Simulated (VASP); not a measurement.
# ZnBr2 (C2/m) in VASP: single point with PBEsol

Aim: the single point of ZnBr2 with PBEsol.

All numbers are computed with VASP 6.6.1; they aren't measurements. Logs are shortened: lines on timing, memory, paths and dates and some standing lists are left out, and cuts for length are marked.

**1. The cell of the first run**

The structure is monoclinic, space group C2/m (No. 12). The conventional cell has a = 6.321 Å, b = 4.281 Å, c = 7.066 Å, α = 90.00°, β = 100.11°, γ = 90.00°. Zn (site symmetry 2/m) has 6 Br at 2.42 to 2.86 Å within 3.2 Å. Within 3.2 Å of Br (site symmetry m) lie 3 Zn at 2.42 to 2.86 Å.

**2. Single point, PBEsol**

Input file INCAR:

```
ALGO = Normal ; EDIFF = 1E-6
ENCUT = 500 ; GGA = PS
GGA_COMPAT = F ; ISIF = 2
ISMEAR = 0 ; LASPH = T
LCHARG = T ; LELF = T
LREAL = F ; LVHAR = T
LWAVE = F ; NBANDS = 20
NELM = 120 ; PREC = Accurate
SIGMA = 0.01
```

Input file KPOINTS:

```
k-points
0
Gamma
  3 3 2
```

Input file POSCAR:

```
ZnBr2
1.0
    3.1604698800     -2.1405319500      0.0000000000
    3.1604698800      2.1405319500      0.0000000000
   -1.2406701800      0.0000000000      6.9558432300
Zn Br
1 2
Direct
    0.0000000000      0.0000000000      0.0000000000
    0.2666130000      0.2666130000      0.7916030000
    0.7333870000      0.7333870000      0.2083970000
```

Potentials or basis: VASP PAW PBE potentials, release 64 (Zn, Br).

Launch:

```sh
> cat potpaw_PBE.64/Zn/POTCAR potpaw_PBE.64/Br/POTCAR > POTCAR
> mpirun -np 1 vasp_std > vasp.out
```

OUTCAR:

```text
EDIFF = 1E-6
   ENCUT = 500
   GGA = PS
   ISIF = 2
   ISMEAR = 0
   LASPH = T
   LREAL = F
   NELM = 120
   PREC = Accurate

 ion  position               nearest neighbor table
   1  0.000  0.000  0.000-   2 2.42   3 2.42   3 2.86   3 2.86   2 2.86   2 2.86
   2  0.267  0.267  0.792-   1 2.42   1 2.86   1 2.86
   3  0.733  0.733  0.208-   1 2.42   1 2.86   1 2.86

  LATTYP: Found a base centered monoclinic cell.
 ALAT       =     6.3209397600
 B/A-ratio  =     0.6772828191
 C/A-ratio  =     1.1178119870
 COS(beta)  =    -0.1755924870

  Lattice vectors:

 A1 = (   3.1604698800,  -2.1405319500,   0.0000000000)
 A2 = (   3.1604698800,   2.1405319500,   0.0000000000)
 A3 = (  -1.2406701800,   0.0000000000,   6.9558432300)

Analysis of symmetry for initial positions (statically):
=====================================================================
 Subroutine PRICEL returns:
 Original cell was already a primitive cell.

 Routine SETGRP: Setting up the symmetry group for a
 base centered monoclinic supercell.

 Subroutine GETGRP returns: Found  4 space group operations
 (whereof  4 operations were pure point group operations)
 out of a pool of  4 trial point group operations.

The static configuration has the point symmetry C_2h.

Analysis of symmetry for dynamics (positions and initial velocities):
=====================================================================
 Subroutine PRICEL returns:
 Original cell was already a primitive cell.

 Routine SETGRP: Setting up the symmetry group for a
 base centered monoclinic supercell.

 Subroutine GETGRP returns: Found  4 space group operations
 (whereof  4 operations were pure point group operations)
 out of a pool of  4 trial point group operations.

The dynamic configuration has the point symmetry C_2h.

 Subroutine INISYM returns: Found  4 space group operations
 (whereof  4 operations are pure point group operations),
 and found     1 'primitive' translations

----------------------------------------------------------------------------------------

                                     Primitive cell

  volume of cell :      94.1138

  direct lattice vectors                    reciprocal lattice vectors
     3.160469880 -2.140531950  0.000000000     0.158204324 -0.233586796  0.028217914
     3.160469880  2.140531950  0.000000000     0.158204324  0.233586796  0.028217914
    -1.240670180  0.000000000  6.955843230     0.000000000  0.000000000  0.143764022

  length of vectors
     3.817125475  3.817125475  7.065622233     0.283527159  0.283527159  0.143764022

  position of ions in fractional coordinates (direct lattice)
     0.000000000  0.000000000  0.000000000
     0.266613000  0.266613000  0.791603000
     0.733387000  0.733387000  0.208397000

  ion indices of the primitive-cell ions
   primitive index   ion index
                 1           1
                 2           2
                 3           3

----------------------------------------------------------------------------------------

 KPOINTS: k-points

Automatic generation of k-mesh.
 Grid dimensions read from file:
 generate k-points for:    3    3    2

 Generating k-lattice:

  Cartesian coordinates                     Fractional coordinates (reciprocal lattice)
     0.052734775 -0.077862265  0.009405971     0.333333333 -0.000000000  0.000000000
     0.052734775  0.077862265  0.009405971    -0.000000000  0.333333333  0.000000000
     0.000000000  0.000000000  0.071882011     0.000000000  0.000000000  0.500000000

  Length of vectors
     0.094509053  0.094509053  0.071882011

  Shift w.r.t. Gamma in fractional coordinates (k-lattice)
     0.000000000  0.000000000  0.000000000

 Subroutine IBZKPT returns following result:
 ===========================================

 Found      8 irreducible k-points:

 Following reciprocal coordinates:
            Coordinates               Weight
  0.000000  0.000000  0.000000      1.000000
  0.333333 -0.000000  0.000000      4.000000
  0.333333  0.333333  0.000000      2.000000
 -0.333333  0.333333  0.000000      2.000000
  0.000000  0.000000  0.500000      1.000000
  0.333333 -0.000000  0.500000      4.000000
  0.333333  0.333333  0.500000      2.000000
 -0.333333  0.333333  0.500000      2.000000
   k-points           NKPTS =      8   k-points in BZ     NKDIM =      8   number of bands    NBANDS=     20
   number of dos      NEDOS =    301   number of ions     NIONS =      3
   total plane-waves  NPLWV =  42336
   dimension x,y,z NGX =    28 NGY =   28 NGZ =   54
   dimension x,y,z NGXF=    56 NGYF=   56 NGZF=  108
   ions per type =               1   2
   NGX,Y,Z   is equivalent  to a cutoff of  12.19, 12.19, 12.71 a.u.
   NGXF,Y,Z  is equivalent  to a cutoff of  24.39, 24.39, 25.41 a.u.
 SYSTEM =  unknown system
   PREC   = accura    normal or accurate (medium, high low for compatibility)
   ISTART =      0    job   : 0-new  1-cont  2-samecut
   ICHARG =      2    charge: 1-file 2-atom 10-const
   ISPIN  =      1    spin polarized calculation?
   LNONCOLLINEAR =      F non collinear calculations
   LSORBIT =      F    spin-orbit coupling
   LASPH  =      T    aspherical Exc in radial PAW
   ENCUT  =  500.0 eV  36.75 Ry    6.06 a.u.   6.96  6.96 12.88*2*pi/ulx,y,z
   NELM   =    120;   NELMIN=  2; NELMDL= -5     # of ELM steps
   EDIFF  = 0.1E-05   stopping-criterion for ELM
   LREAL  =      F    real-space projection
   EDIFFG = 0.1E-04   stopping-criterion for IOM
   NSW    =      0    number of steps for IOM
   IBRION =     -1    ionic relax: 0-MD 1-quasi-New 2-CG
   NFREE  =      0    steps in history (QN), initial steepest desc. (CG)
   ISIF   =      2    stress and relaxation
   ISYM   =      2    0-nonsym 1-usesym 2-fastsym
   POTIM  = 0.5000    time-step for ionic-motion
   TEBEG  =    0.0;   TEEND  =   0.0 temperature during run
   PSTRESS=    0.0 pullay stress
   NELECT =      26.0000    total number of electrons
   NUPDOWN=      -1.0000    fix difference up-down
   EMIN   =  10.00;   EMAX   =-10.00  energy-range for DOS
   EFERMI =   0.00;   METHOD = LEGACY
   ISMEAR =     0;   SIGMA  =   0.01  broadening in eV -4-tet -1-fermi 0-gaus
   EFERMI_NEDOS =   21; number of points for ismear=-14 and -15
   IALGO  =     38    algorithm
   IMIX   =      4    mixing-type and parameters
     AMIX     =   0.40;   BMIX     =  1.00
     AMIX_MAG =   1.60;   BMIX_MAG =  1.00
  volume/ion in A,a.u.               =      31.37       211.70
  Fermi-wavevector in a.u.,A,eV,Ry     =   1.066223  2.014870 15.467544  1.136832
  Thomas-Fermi vector in A             =   2.201801
   LORBIT       =      0    0 simple, 1 ext, 2 COOP (PROOUT), +10 PAW based schemes
   GGA     = PS    functional components
   LHFCALC =     F    Hartree Fock is set to
   AEXX    =    0.0000 exact exchange contribution
   IVDW    =     0    specifies the selected vdW correction
   LEPSILON=     F    determine dielectric tensor
   LRPA    =     F    only Hartree local field effects (RPA)
 non-spin polarized calculation
 Gauss-broadening in eV      SIGMA  =   0.01
  energy-cutoff  :      500.00
  volume of cell :       94.11
 maximum number of plane-waves:      2417
   NGX = 13   NGY = 13   NGZ = 25

 number of electron      26.0000002 magnetization

 Free energy of the ion-electron system (eV)
  ---------------------------------------------------
  ext. energy  EPLUGINS =         0.00000000
  ---------------------------------------------------
  free energy    TOTEN  =        -7.44491718 eV

  energy without entropy =       -7.44491718  energy(sigma->0) =       -7.44491718

 E-fermi :  -1.1798     XC(G=0):  -7.9531

 val. band max:       -1.2730429807   @ k =   0.3333  -0.0000   0.5000
 cond. band min:       1.8055978110   @ k =   0.0000   0.0000   0.0000
 fundamental gap:      3.0786407917
 Fermi energy:        -1.1798142226

 k-point     1 :       0.0000    0.0000    0.0000
  band No.  band energies     occupation
      1     -15.1513      2.00000
      2     -14.5158      2.00000
      3      -6.8624      2.00000
      4      -6.7475      2.00000
      5      -6.6963      2.00000
      6      -6.5306      2.00000
[... 12 lines left out ...]
     19       8.9291      0.00000
     20       9.8069      0.00000

 k-point     2 :       0.3333   -0.0000    0.0000
  band No.  band energies     occupation
      1     -14.7858      2.00000
      2     -14.4592      2.00000
      3      -6.8224      2.00000
      4      -6.7037      2.00000
      5      -6.5806      2.00000
      6      -6.5382      2.00000
[... 12 lines left out ...]
     19       8.3837      0.00000
     20       8.8089      0.00000

 k-point     3 :       0.3333    0.3333    0.0000
  band No.  band energies     occupation
      1     -14.6723      2.00000
      2     -14.3609      2.00000
      3      -6.7502      2.00000
      4      -6.6522      2.00000
      5      -6.6275      2.00000
      6      -6.5524      2.00000
[... 12 lines left out ...]
     19       9.1475      0.00000
     20       9.9810      0.00000

 k-point     4 :      -0.3333    0.3333    0.0000
  band No.  band energies     occupation
      1     -14.4596      2.00000
      2     -14.4468      2.00000
      3      -6.7664      2.00000
      4      -6.6313      2.00000
      5      -6.5840      2.00000
      6      -6.5228      2.00000
[... 12 lines left out ...]
     19       8.7834      0.00000
     20       9.3161      0.00000

 k-point     5 :       0.0000    0.0000    0.5000
  band No.  band energies     occupation
      1     -15.1281      2.00000
      2     -14.5463      2.00000
      3      -6.8542      2.00000
      4      -6.7472      2.00000
      5      -6.6866      2.00000
      6      -6.5306      2.00000
[... 12 lines left out ...]
     19       8.9244      0.00000
     20       9.1312      0.00000

 k-point     6 :       0.3333   -0.0000    0.5000
  band No.  band energies     occupation
      1     -14.7728      2.00000
      2     -14.4736      2.00000
      3      -6.8218      2.00000
      4      -6.7041      2.00000
      5      -6.5772      2.00000
      6      -6.5408      2.00000
[... 12 lines left out ...]
     19       8.3201      0.00000
     20       8.7282      0.00000

 k-point     7 :       0.3333    0.3333    0.5000
  band No.  band energies     occupation
      1     -14.6577      2.00000
      2     -14.3773      2.00000
      3      -6.7582      2.00000
      4      -6.6526      2.00000
      5      -6.6275      2.00000
      6      -6.5503      2.00000
[... 12 lines left out ...]
     19       8.5311      0.00000
     20       9.3141      0.00000

 k-point     8 :      -0.3333    0.3333    0.5000
  band No.  band energies     occupation
      1     -14.4618      2.00000
      2     -14.4441      2.00000
      3      -6.7666      2.00000
      4      -6.6323      2.00000
      5      -6.5835      2.00000
      6      -6.5227      2.00000
[... 12 lines left out ...]
     19       8.2454      0.00000
     20       9.6774      0.00000

------------------------ aborting loop because EDIFF is reached ----------------------------------------

  FORCE on cell =-STRESS in cart. coord.  units (eV):
  Direction    XX          YY          ZZ          XY          YZ          ZX
  --------------------------------------------------------------------------------------
  -------------------------------------------------------------------------------------
  Total       -0.7121303     -1.5087112     -0.6791228      0.0000000      0.0000000      0.1488181
  in kB      -12.1231898    -25.6840527    -11.5612758      0.0000000      0.0000000      2.5334549
  external PRESSURE =     -16.4561728 kB  Pullay stress =       0.0000000 kB

 VOLUME and BASIS-vectors are now :
 -----------------------------------------------------------------------------
  energy-cutoff  :      500.00
  volume of cell :       94.11
      direct lattice vectors                 reciprocal lattice vectors
     3.160469880 -2.140531950  0.000000000     0.158204324 -0.233586796  0.028217914
     3.160469880  2.140531950  0.000000000     0.158204324  0.233586796  0.028217914
    -1.240670180  0.000000000  6.955843230     0.000000000  0.000000000  0.143764022

 POSITION                                       TOTAL-FORCE (eV/Angst)
 -----------------------------------------------------------------------------------
      0.00000      0.00000      0.00000         0.000000      0.000000      0.000000
      0.70313      0.00000      5.50627        -0.053027      0.000000      0.208628
      4.37714      0.00000      1.44958         0.053027      0.000000     -0.208628
 -----------------------------------------------------------------------------------
    total drift:                                0.000000      0.000000     -0.000000

  FREE ENERGIE OF THE ION-ELECTRON SYSTEM (eV)
  ---------------------------------------------------
  free  energy   TOTEN  =        -7.4449171813 eV

  energy  without entropy=       -7.4449171813  energy(sigma->0) =       -7.44491718
```

Run time: 24 s. Hardware: 1 thread of Intel Xeon (Emerald Rapids), shared host; peak memory 0.19 GiB.

Results:

```
Free energy            : -7.4449 eV
Pressure               : -1.6 GPa
Largest force          : 0.215 eV/Å
Band gap on the k mesh : 3.08 eV (least direct gap 3.12 eV)
```

Forces on the atoms (eV/Å):
```
Zn   0.000  0.000  0.000
Br  -0.053  0.000  0.209
Br   0.053  0.000 -0.209
```

Levels at points of the mesh, in eV from the valence-band top:
| k point | band 11 | band 12 | band 13 | band 14 | band 15 | band 16 |
| --- | --- | --- | --- | --- | --- | --- |
| (0.00, 0.00, 0.00) | -0.22 | -0.08 | -0.05 | 3.08 | 5.03 | 6.49 |
| (0.00, 0.00, 0.50) | -0.29 | -0.26 | -0.05 | 3.73 | 5.04 | 6.53 |

Caveat: the k points lie up to 0.59 Å⁻¹ apart; the PAW data sets were made with another functional, which shifts forces and pressure a little; this functional lacks dispersion, which binds layers or chains, so the pressure and a relaxed spacing across them are unreliable. A k mesh can miss the band edges.
